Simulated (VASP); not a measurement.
A run of VASP 6.6.1:

INCAR

```
SYSTEM = EuCd2Sb2
PREC     = Accurate       ! precision mode
ENCUT    = 520            ! plane-wave cutoff, eV
EDIFF    = 1E-6           ! SCF threshold, eV
ISMEAR   = -1             ! smearing method
SIGMA    = 0.05           ! smearing width, eV
LREAL    = .FALSE.        ! projectors in reciprocal space
LASPH    = .TRUE.         ! aspherical terms in the spheres
NELM     = 150            ! most SCF steps
ALGO     = Normal         ! electronic algorithm
ISIF     = 2              ! what is computed and relaxed
LWAVE    = .FALSE.        ! write WAVECAR
LCHARG   = .TRUE.         ! write CHGCAR
ISPIN    = 2              ! spin polarisation
MAGMOM   = 8.5 0 0 0 0    ! initial moments
LORBIT   = 11             ! projections on sites
LMAXMIX  = 6              ! l up to which the mixer works
GGA      = PE             ! functional
LELF     = .TRUE.         ! ELF
LVHAR    = .TRUE.
```

File KPOINTS:

```
Automatic mesh
0
G
  7 7 4
  0 0 0
```

File POSCAR:

```
EuCd2Sb2
1.0
    4.7439215846      0.0000000000      0.0000000000
   -2.3719607923      4.1083566058      0.0000000000
    0.0000000000      0.0000000000      7.7045181700
Eu Sb Cd
1 2 2
Direct
    0.0000000000      0.0000000000      0.0000000000
    0.3333333333      0.6666666667      0.2455879100
    0.6666666667      0.3333333333      0.7544120900
    0.3333333333      0.6666666667      0.6346958100
    0.6666666667      0.3333333333      0.3653041900
```

Potentials or basis: VASP PAW PBE potentials, release 64 (Eu, Sb, Cd).

Run with:

```bash
$ cat potpaw_PBE.64/Eu/POTCAR potpaw_PBE.64/Sb/POTCAR potpaw_PBE.64/Cd/POTCAR > POTCAR
$ mpirun -np 1 vasp_std > vasp.out
```

Hardware: 1 thread of AMD EPYC 9R45 96-Core Processor (Zen 5) (shared host).

Q: Estimate the wall time of this run.

A: It took 4.5 min on 1 thread of AMD EPYC 9R45 96-Core Processor (Zen 5) (shared host), peak memory 0.46 GiB. Counts: scf iterations 19, k points 28.
